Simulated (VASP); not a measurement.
Here is a VASP 6.6.1 calculation.

The input INCAR:

```
PREC = Accurate ; ENCUT = 520
EDIFF = 1E-6 ; ISMEAR = -1
SIGMA = 0.02 ; LREAL = F
LASPH = T ; NELM = 100
ALGO = Normal ; ISIF = 2
LWAVE = F ; LCHARG = F
GGA = PS ; NBANDS = 31
```

File KPOINTS:

```
regular mesh
0
Gamma
  4 4 4
```

POSCAR

```
RbLuSe2
1.0
    2.0707466430      1.1955461318      7.9305396272
   -2.0707466430      1.1955461318      7.9305396272
    0.0000000000     -2.3910922635      7.9305396272
Rb Lu Se
1 1 2
Direct
    0.0008295892      0.0051961302     -0.0014846665
    0.5021171041      0.5007267844      0.4954823993
    0.2272086986      0.2289003589      0.2360366549
    0.7655090981      0.7690397086      0.7704725234
```

Potentials or basis: VASP PAW PBE potentials, release 64 (Rb_sv, Lu, Se).

Launch:

```sh
$ cat potpaw_PBE.64/Rb_sv/POTCAR potpaw_PBE.64/Lu/POTCAR potpaw_PBE.64/Se/POTCAR > POTCAR
$ mpirun -np 1 vasp_std > vasp.out
```

Estimate the pressure.

-1.2 GPa.

What does it give for the largest force?

0.145 eV/Å.

Forces in eV/Å, atoms in the order of the input:
```
Rb   0.004 -0.025 -0.124
Lu  -0.029 -0.091  0.109
Se   0.005  0.079 -0.094
Se   0.019  0.037  0.109
```

Caveat: the k points lie up to 0.44 Å⁻¹ apart; the atoms stand as in a frame of molecular dynamics; the PAW data sets were made with another functional, which shifts forces and pressure a little.

Timing: the PBEsol single point behind this (4 atoms in its input) took 6.4 min of wall time on one MPI rank of Intel Xeon Platinum 8559C (Emerald Rapids). The host was shared with other jobs.
